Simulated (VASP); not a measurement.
A run of VASP 6.6.1 is set up as follows.

The input INCAR:

```
ALGO = Fast ; EDIFF = 1E-6
ENCUT = 520 ; GGA = PE
ISIF = 2 ; ISMEAR = -1
LASPH = True ; LCHARG = False
LREAL = Auto ; LWAVE = False
NBANDS = 82 ; NELM = 100
PREC = Accurate ; SIGMA = 0.1
```

KPOINTS

```
k-points
0
Gamma
  3 3 2
```

File POSCAR:

```
Cs4Zr2F11
1.0
    3.2083750300      5.5570685600      0.0000000000
   -3.2083760000      5.5570691200      0.0000000000
    0.0000000000      0.0000000000     10.0305560000
Zr F Cs
2 11 4
Direct
    0.0032403066     -0.0024429435     -0.0005807255
   -0.0191184599      0.0089440299      0.5103773908
    0.1519621251      0.6919573914      0.1091945451
    0.1520280978      0.1542846452      0.1092233571
    0.6950362293      0.1515183641      0.1072633461
    0.8413444127      0.3190727662      0.4002024414
    0.1870864746      1.1241383721      0.5986780793
    0.8413594332      0.8384838924      0.4002791072
    0.1878587261      0.6872247037      0.5981212806
    0.6501149234      0.1749565783      0.5974291954
    0.8547659608      0.2970171717      0.8830737798
    0.3113273891      0.8435036982      0.8905659866
    0.8549531973      0.8465243756      0.8829393904
    0.3224730631      0.3379443443      0.3488943185
    0.6698195332      0.6642607553      0.1566404694
    0.3360426859      0.3312432715      0.8464001397
    0.6685843397      0.6650075618      0.6541289436
```

Potentials or basis: VASP PAW PBE potentials, release 64 (Zr_sv, F, Cs_sv).

Command:

```console
$ cat potpaw_PBE.64/Zr_sv/POTCAR potpaw_PBE.64/F/POTCAR potpaw_PBE.64/Cs_sv/POTCAR > POTCAR
$ mpirun -np 1 vasp_std > vasp.out
```

Estimate the pressure.

1.5 GPa.

What does it give for the largest force?

0.072 eV/Å.

Stress tensor (GPa, compression positive):
```
1.74 0.06 0.03
0.06 1.66 0.02
0.03 0.02 1.08
```

Caveat: the k mesh is coarse (spacing up to 0.38 Å⁻¹), so the values aren't converged; an odd number of electrons without spin polarisation forces a metal; a magnetic or distorted state may lie lower. The run has no spin-orbit coupling, so splittings on Cs are missing.

Cost: the PBE single point behind this (17 atoms in its input) took 15 min on one MPI rank of Intel Xeon Platinum 8259CL (Skylake/Cascade Lake). The host was shared with other jobs.
